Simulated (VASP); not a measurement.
# SrMg in VASP: further runs, part 2 of 2

VASP 6.6.1.

## 5. Single point, r2SCAN (strain -0.030 along x and y, +0.000 along z)

The input, POSCAR:

```
SrMg
1.0
    3.7830000000      0.0000000000      0.0000000000
    0.0000000000      3.7830000000      0.0000000000
    0.0000000000      0.0000000000      3.9000000000
Sr Mg
1 1
Direct
    0.5000000000      0.5000000000      0.5000000000
    0.0000000000      0.0000000000      0.0000000000
```

The input, INCAR.step1:

```
PREC = Accurate ; ENCUT = 520
ISMEAR = 0 ; SIGMA = 0.15
LREAL = False ; LASPH = True
NELM = 60 ; NBANDS = 13
GGA = PE ; ALGO = Normal
EDIFF = 1E-4 ; LWAVE = True
LCHARG = False
```

The input, INCAR.step2:

```
PREC = Accurate ; ENCUT = 520
EDIFF = 1E-6 ; ISMEAR = 0
SIGMA = 0.15 ; LREAL = False
LASPH = True ; NELM = 60
ALGO = Normal ; ISIF = 2
LWAVE = False ; LCHARG = True
METAGGA = R2SCAN ; LMIXTAU = True
LELF = True ; LVHAR = True
NBANDS = 13 ; ISTART = 1
```

The input, KPOINTS:

```
regular mesh
0
Gamma
  12 12 12
```

Potentials or basis: VASP PAW PBE potentials, release 64 (Sr_sv, Mg).

The run is started by

```console
cat potpaw_PBE.64/Sr_sv/POTCAR potpaw_PBE.64/Mg/POTCAR > POTCAR
cp INCAR.step1 INCAR
mpirun -np 1 vasp_std > vasp.out
cp INCAR.step2 INCAR
mpirun -np 1 vasp_std > vasp.out
```

OUTCAR:

```text
PREC = Accurate
   ENCUT = 520
   EDIFF = 1E-6
   ISMEAR = 0
   LREAL = False
   LASPH = True
   NELM = 60
   ISIF = 2
   METAGGA = R2SCAN
   ISTART = 1

 ion  position               nearest neighbor table
   1  0.500  0.500  0.500-   2 3.31   2 3.31   2 3.31   2 3.31   2 3.31   2 3.31   2 3.31   2 3.31

   2  0.000  0.000  0.000-   1 3.31   1 3.31   1 3.31   1 3.31   1 3.31   1 3.31   1 3.31   1 3.31

  LATTYP: Found a simple tetragonal cell.
 ALAT       =     3.7830000000
 C/A-ratio  =     1.0309278351

  Lattice vectors:

 A1 = (   3.7830000000,   0.0000000000,   0.0000000000)
 A2 = (   0.0000000000,   3.7830000000,   0.0000000000)
 A3 = (   0.0000000000,   0.0000000000,   3.9000000000)

Analysis of symmetry for initial positions (statically):
=====================================================================
 Subroutine PRICEL returns:
 Original cell was already a primitive cell.

 Routine SETGRP: Setting up the symmetry group for a
 simple tetragonal supercell.

 Subroutine GETGRP returns: Found 16 space group operations
 (whereof 16 operations were pure point group operations)
 out of a pool of 16 trial point group operations.

The static configuration has the point symmetry D_4h.

Analysis of symmetry for dynamics (positions and initial velocities):
=====================================================================
 Subroutine PRICEL returns:
 Original cell was already a primitive cell.

 Routine SETGRP: Setting up the symmetry group for a
 simple tetragonal supercell.

 Subroutine GETGRP returns: Found 16 space group operations
 (whereof 16 operations were pure point group operations)
 out of a pool of 16 trial point group operations.

The dynamic configuration has the point symmetry D_4h.

 Subroutine INISYM returns: Found 16 space group operations
 (whereof 16 operations are pure point group operations),
 and found     1 'primitive' translations

----------------------------------------------------------------------------------------

                                     Primitive cell

  volume of cell :      55.8132

  direct lattice vectors                    reciprocal lattice vectors
     3.783000000  0.000000000  0.000000000     0.264340471  0.000000000  0.000000000
     0.000000000  3.783000000  0.000000000     0.000000000  0.264340471  0.000000000
     0.000000000  0.000000000  3.900000000     0.000000000  0.000000000  0.256410256

  length of vectors
     3.783000000  3.783000000  3.900000000     0.264340471  0.264340471  0.256410256

  position of ions in fractional coordinates (direct lattice)
     0.500000000  0.500000000  0.500000000
     0.000000000  0.000000000  0.000000000

  ion indices of the primitive-cell ions
   primitive index   ion index
                 1           1
                 2           2

----------------------------------------------------------------------------------------

 KPOINTS: regular mesh

Automatic generation of k-mesh.
 Grid dimensions read from file:
 generate k-points for:   12   12   12

 Generating k-lattice:

  Cartesian coordinates                     Fractional coordinates (reciprocal lattice)
     0.022028373  0.000000000  0.000000000     0.083333333  0.000000000  0.000000000
     0.000000000  0.022028373  0.000000000     0.000000000  0.083333333  0.000000000
     0.000000000  0.000000000  0.021367521     0.000000000  0.000000000  0.083333333

  Length of vectors
     0.022028373  0.022028373  0.021367521

  Shift w.r.t. Gamma in fractional coordinates (k-lattice)
     0.000000000  0.000000000  0.000000000

 Subroutine IBZKPT returns following result:
 ===========================================

 Found    196 irreducible k-points:

 Following reciprocal coordinates:
            Coordinates               Weight
  0.000000  0.000000  0.000000      1.000000
  0.083333  0.000000  0.000000      4.000000
  0.166667  0.000000  0.000000      4.000000
  0.250000  0.000000  0.000000      4.000000
  0.333333  0.000000  0.000000      4.000000
  0.416667  0.000000  0.000000      4.000000
[... 16 lines left out ...]
  0.333333  0.333333  0.000000      4.000000
  0.416667  0.333333  0.000000      8.000000
 [... further k-points ...]
   k-points           NKPTS =    196   k-points in BZ     NKDIM =    196   number of bands    NBANDS=     13
   number of dos      NEDOS =    301   number of ions     NIONS =      2
   total plane-waves  NPLWV =  23520
   dimension x,y,z NGX =    28 NGY =   28 NGZ =   30
   dimension x,y,z NGXF=    56 NGYF=   56 NGZF=   60
   ions per type =               1   1
   NGX,Y,Z   is equivalent  to a cutoff of  12.30, 12.30, 12.79 a.u.
   NGXF,Y,Z  is equivalent  to a cutoff of  24.61, 24.61, 25.58 a.u.
 SYSTEM =  unknown system
   PREC   = accura    normal or accurate (medium, high low for compatibility)
   ISTART =      1    job   : 0-new  1-cont  2-samecut
   ICHARG =      0    charge: 1-file 2-atom 10-const
   ISPIN  =      1    spin polarized calculation?
   LNONCOLLINEAR =      F non collinear calculations
   LSORBIT =      F    spin-orbit coupling
   LASPH  =      T    aspherical Exc in radial PAW
   ENCUT  =  520.0 eV  38.22 Ry    6.18 a.u.   7.03  7.03  7.25*2*pi/ulx,y,z
   NELM   =     60;   NELMIN=  2; NELMDL=  0     # of ELM steps
   EDIFF  = 0.1E-05   stopping-criterion for ELM
   LREAL  =      F    real-space projection
   EDIFFG = 0.1E-04   stopping-criterion for IOM
   NSW    =      0    number of steps for IOM
   IBRION =     -1    ionic relax: 0-MD 1-quasi-New 2-CG
   NFREE  =      0    steps in history (QN), initial steepest desc. (CG)
   ISIF   =      2    stress and relaxation
   ISYM   =      2    0-nonsym 1-usesym 2-fastsym
   POTIM  = 0.5000    time-step for ionic-motion
   TEBEG  =    0.0;   TEEND  =   0.0 temperature during run
   PSTRESS=    0.0 pullay stress
   NELECT =      12.0000    total number of electrons
   NUPDOWN=      -1.0000    fix difference up-down
   EMIN   =  10.00;   EMAX   =-10.00  energy-range for DOS
   EFERMI =   0.00;   METHOD = LEGACY
   ISMEAR =     0;   SIGMA  =   0.15  broadening in eV -4-tet -1-fermi 0-gaus
   EFERMI_NEDOS =   21; number of points for ismear=-14 and -15
   IALGO  =     38    algorithm
   IMIX   =      4    mixing-type and parameters
     AMIX     =   0.40;   BMIX     =  1.00
     AMIX_MAG =   1.60;   BMIX_MAG =  1.00
  volume/ion in A,a.u.               =      27.91       188.32
  Fermi-wavevector in a.u.,A,eV,Ry     =   0.980745  1.853340 13.086913  0.961861
  Thomas-Fermi vector in A             =   2.111699
   LORBIT       =      0    0 simple, 1 ext, 2 COOP (PROOUT), +10 PAW based schemes
   METAGGA = R2SCAN    functional components
   LHFCALC =     F    Hartree Fock is set to
   AEXX    =    0.0000 exact exchange contribution
   IVDW    =     0    specifies the selected vdW correction
   LEPSILON=     F    determine dielectric tensor
   LRPA    =     F    only Hartree local field effects (RPA)
 non-spin polarized calculation
 Gauss-broadening in eV      SIGMA  =   0.15
  energy-cutoff  :      520.00
  volume of cell :       55.81
 maximum number of plane-waves:      1524
   NGX = 15   NGY = 15   NGZ = 15

 number of electron      12.0000000 magnetization

 Free energy of the ion-electron system (eV)
  ---------------------------------------------------
  ext. energy  EPLUGINS =         0.00000000
  ---------------------------------------------------
  free energy    TOTEN  =       -18.92149872 eV

  energy without entropy =      -18.90813538  energy(sigma->0) =      -18.91481705

 E-fermi :   3.0704     XC(G=0):  -9.3703

 val. band max:        3.0661059041   @ k =   0.1667   0.0833   0.2500
 cond. band min:       3.0791844660   @ k =   0.2500   0.0000   0.0833
 fundamental gap:      0.0130785619
 Fermi energy:         3.0704112676

 k-point     1 :       0.0000    0.0000    0.0000
  band No.  band energies     occupation
      1     -33.7327      2.00000
      2     -15.0798      2.00000
      3     -15.0540      2.00000
      4     -15.0540      2.00000
      5      -2.5664      2.00000
      6       3.7737      0.00000
      7       3.9014      0.00000
      8       7.6989      0.00000
      9       8.2908      0.00000
     10       8.2908      0.00000
     11       8.7925      0.00000
     12       8.7925      0.00000
     13       9.0300      0.00000
[... 353 lines left out ...]
 k-point    24 :       0.4167    0.3333    0.0000
  band No.  band energies     occupation
      1     -33.6891      2.00000
      2     -15.3776      2.00000
      3     -15.2985      2.00000
      4     -15.0126      2.00000
      5       0.3375      2.00000
      6       2.2798      2.00000
      7       3.6269      0.00000
      8       5.1948      0.00000
      9       6.2485      0.00000
     10       6.9264      0.00000
     11       9.8791      0.00000
     12      10.3020      0.00000
     13      11.3792      0.00000

 [... further k-points ...]
[... 5 lines left out ...]
  --------------------------------------------------------------------------------------
  -------------------------------------------------------------------------------------
  Total        3.3201385      3.3201385      3.2302404      0.0000000     -0.0000000      0.0000000
  in kB       95.3080304     95.3080304     92.7274130      0.0000000     -0.0000000      0.0000000
  external PRESSURE =      94.4478246 kB  Pullay stress =       0.0000000 kB

 VOLUME and BASIS-vectors are now :
 -----------------------------------------------------------------------------
  energy-cutoff  :      520.00
  volume of cell :       55.81
      direct lattice vectors                 reciprocal lattice vectors
     3.783000000  0.000000000  0.000000000     0.264340471  0.000000000  0.000000000
     0.000000000  3.783000000  0.000000000     0.000000000  0.264340471  0.000000000
     0.000000000  0.000000000  3.900000000     0.000000000  0.000000000  0.256410256

 POSITION                                       TOTAL-FORCE (eV/Angst)
 -----------------------------------------------------------------------------------
      1.89150      1.89150      1.95000         0.000000      0.000000      0.000000
      0.00000      0.00000      0.00000         0.000000      0.000000      0.000000
 -----------------------------------------------------------------------------------
    total drift:                                0.000000      0.000000      0.000000

  FREE ENERGIE OF THE ION-ELECTRON SYSTEM (eV)
  ---------------------------------------------------
  free  energy   TOTEN  =       -18.9214987242 eV

  energy  without entropy=      -18.9081353820  energy(sigma->0) =      -18.91481705
```

Run time: 2.6 min. Hardware: 1 thread of Intel Xeon 6975P-C (Granite Rapids), shared host; peak memory 0.3 GiB.

Results:

| Quantity | Value |
| --- | --- |
| Free energy | -18.9215 eV |
| Pressure | 9.4 GPa |
| Band gap on the k mesh | zero (bands 6 and 7 overlap by 1.73 eV) |

Stress tensor (GPa, compression positive):
```
9.53 0.00 0.00
0.00 9.53 0.00
0.00 0.00 9.27
```

Caveat: the cell differs from its parent crystal (strain -0.030 along x and y, +0.000 along z); the cell stands under pressure; the PAW data sets were made with another functional, which shifts forces and pressure a little.

## 6. Single point, r2SCAN (strain -0.015 along x and y, -0.030 along z)

The input, POSCAR:

```
SrMg
1.0
    3.8415000000      0.0000000000      0.0000000000
    0.0000000000      3.8415000000      0.0000000000
    0.0000000000      0.0000000000      3.7830000000
Sr Mg
1 1
Direct
    0.5000000000      0.5000000000      0.5000000000
    0.0000000000      0.0000000000      0.0000000000
```

The input, INCAR.step1:

```
ALGO = Normal ; EDIFF = 1E-4
ENCUT = 520 ; GGA = PE
ISMEAR = 0 ; LASPH = True
LCHARG = False ; LREAL = False
LWAVE = True ; NBANDS = 13
NELM = 60 ; PREC = Accurate
SIGMA = 0.15
```

The input, INCAR.step2:

```
ALGO = Normal ; EDIFF = 1E-6
ENCUT = 520 ; ISIF = 2
ISMEAR = 0 ; ISTART = 1
LASPH = True ; LCHARG = False
LMIXTAU = True ; LREAL = False
LWAVE = False ; METAGGA = R2SCAN
NBANDS = 13 ; NELM = 60
PREC = Accurate ; SIGMA = 0.15
```

The input, KPOINTS:

```
k-points
0
Gamma
  12 12 12
```

Potentials or basis: VASP PAW PBE potentials, release 64 (Sr_sv, Mg).

The run is started by

```console
cat potpaw_PBE.64/Sr_sv/POTCAR potpaw_PBE.64/Mg/POTCAR > POTCAR
cp INCAR.step1 INCAR
mpirun -np 1 vasp_std > vasp.out
cp INCAR.step2 INCAR
mpirun -np 1 vasp_std > vasp.out
```

Run time: 2.9 min. Hardware: 1 thread of Intel Xeon 6975P-C (Granite Rapids), shared host; peak memory 0.3 GiB.

It converged, with:

```yaml
Free_energy: -18.9229 eV
Pressure: 9.4 GPa
Band_gap_on_the_k_mesh: zero (bands 6 and 7 overlap by 1.72 eV)
```

Stress tensor (GPa, compression positive):
```
9.38 0.00 0.00
0.00 9.38 0.00
0.00 0.00 9.54
```

Levels at points of the mesh, in eV from the Fermi level:
```csv
k point,band 4,band 5,band 6,band 7,band 8,band 9
"(0.00, 0.00, 0.00)",-18.12,-5.64,0.74,0.80,4.92,4.92
"(0.50, 0.00, 0.00)",-18.09,-2.79,-2.58,2.00,2.63,2.86
"(0.50, 0.50, 0.00)",-18.06,-2.62,0.19,0.19,0.68,3.81
"(0.00, 0.00, 0.50)",-18.10,-2.69,-2.53,2.05,2.63,2.63
"(0.50, 0.00, 0.50)",-18.07,-2.56,0.21,0.28,0.72,3.60
"(0.50, 0.50, 0.50)",-18.37,-1.00,-1.00,-0.97,1.73,4.44
```

Caveat: the cell differs from its parent crystal (strain -0.015 along x and y, -0.030 along z); the cell stands under pressure; the PAW data sets were made with another functional, which shifts forces and pressure a little.

## 7. Overview

| cell | gap on the mesh (eV) | pressure (GPa) |
| --- | --- | --- |
| a = 3.958 Å, 2 atoms | none | 4.9 |
| a = 4.017 Å, 2 atoms | none | 3.4 |
| a = 3.783, b = 3.783, c = 3.841 Å, 2 atoms | none | 10.2 |
| a = 3.783, b = 3.783, c = 3.900 Å, 2 atoms | none | 9.4 |
| a = 3.841, b = 3.841, c = 3.783 Å, 2 atoms | none | 9.4 |

Alike in all rows: task single point; level r2SCAN; potentials or basis VASP PAW PBE potentials, release 64 (Sr_sv, Mg); no spin polarisation; k mesh 12 × 12 × 12; cutoff (eV) 520; smearing gaussian 0.15 eV.

Caveats: the cell stands under pressure; the PAW data sets were made with another functional, which shifts forces and pressure a little.

Absolute energies hang on the potentials; compare differences alone.

The gap in the log of VASP goes by the Fermi energy; the results here count the filled bands.